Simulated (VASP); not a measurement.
Set up this calculation in VASP 6.6.1, as the native input.

| Property | Result |
| --- | --- |
| Task | md scan |
| Functional | LDA |
| Potentials or basis | VASP PAW LDA potentials, release 64 (F, Li_sv) |
| Cutoff | 750 eV |
| k mesh | 4 × 4 × 4 |
| Occupations | gaussian, width 0.03 eV |
| Spin | no spin polarisation |
| Mode name | optical mode at Gamma along x |
| Step ang | 0.01 |
| Start ang | -0.04 |
| Mode mass amu | 5.08315 |
| Ladder | scan |
| Ladder role | point |
| Ladder axis | step (A) |
| Ladder value | 0.01 |
| Further INCAR settings | ALGO = Normal; EDIFF = 1e-07; ISYM = 0; IBRION = 0; POTIM = 1; NSW = 9 |

The structure of LiF (Griceite) lies in POSCAR:

```
LiF
1.0
    0.0000000000      2.0140000000      2.0140000000
    2.0140000000      0.0000000000      2.0140000000
    2.0140000000      2.0140000000      0.0000000000
F Li
1 1
Direct
    0.5026569707      0.4973430293      0.4973430293
   -0.0072735159      0.0072735159      0.0072735159

    0.0026755695   0.0000000000   0.0000000000
   -0.0073244305   0.0000000000   0.0000000000
```

These files were run (other wordings do the same):

INCAR

```
SYSTEM = LiF
ALGO = Normal
EDIFF = 1E-7
ENCUT = 750
GGA = CA
IBRION = 0
ISMEAR = 0
ISYM = 0
KPAR = 2
LASPH = .TRUE.
LCHARG = .FALSE.
LREAL = .FALSE.
LWAVE = .FALSE.
NELMIN = 4
NSW = 9
POTIM = 1
PREC = Accurate
SIGMA = 0.03
SMASS = -2
```

KPOINTS

```
Automatic mesh
0
Gamma
  4 4 4
  0 0 0
```

Potentials or basis: VASP PAW LDA potentials, release 64 (F, Li_sv).

The run is started by

```console
$ cat potpaw_LDA.64/F/POTCAR potpaw_LDA.64/Li_sv/POTCAR > POTCAR
$ mpirun -np 2 vasp_std > vasp.out
```

It took 10 s on 2 MPI ranks on Intel(R) Xeon(R) Platinum 8488C (Sapphire Rapids) (shared host), peak memory 0.14 GiB a rank.
